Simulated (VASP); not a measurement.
CaZn5, 6 atoms in the cell. It takes space group P6/mmm (No. 191, hexagonal). Conventional cell: a = 5.307 Å, b = 5.307 Å, c = 4.194 Å, α = 90.00°, β = 90.00°, γ = 120.00°. Around Ca (site symmetry 6/mmm) lie 18 Zn at 3.06 to 3.38 Å. Zn (site symmetry mmm) has 8 Zn at 2.60 to 2.65 Å as nearest neighbours. Around Zn (site symmetry -6m2) lie 6 Zn at 2.60 Å. The cell comes from a database or a generator and needn't be the stable form of this composition.

```yaml
Program: VASP 6.6.1
Task: single point
Functional: PBE
Potentials_or_basis: VASP PAW PBE potentials, release 64 (Ca_sv, Zn)
Cutoff: 520 eV
k_mesh: 2 × 2 × 3
Occupations: fermi-dirac, width 0.1 eV
Spin: no spin polarisation
Dipole_correction: no
Further_INCAR_settings: ALGO = Normal; EDIFF = 1e-06; NBANDS = 44
```

Potentials or basis: VASP PAW PBE potentials, release 64 (Ca_sv, Zn).

Command:

```console
$ cat potpaw_PBE.64/Ca_sv/POTCAR potpaw_PBE.64/Zn/POTCAR > POTCAR
$ mpirun -np 1 vasp_std > vasp.out
```

Hardware: 1 thread of Intel(R) Xeon(R) Platinum 8488C (Sapphire Rapids) (shared host).

Task: Estimate the wall time of this run.

Result: It took 18 s on 1 thread of Intel(R) Xeon(R) Platinum 8488C (Sapphire Rapids) (shared host), peak memory 0.21 GiB. Counts: scf iterations 15, k points 4.
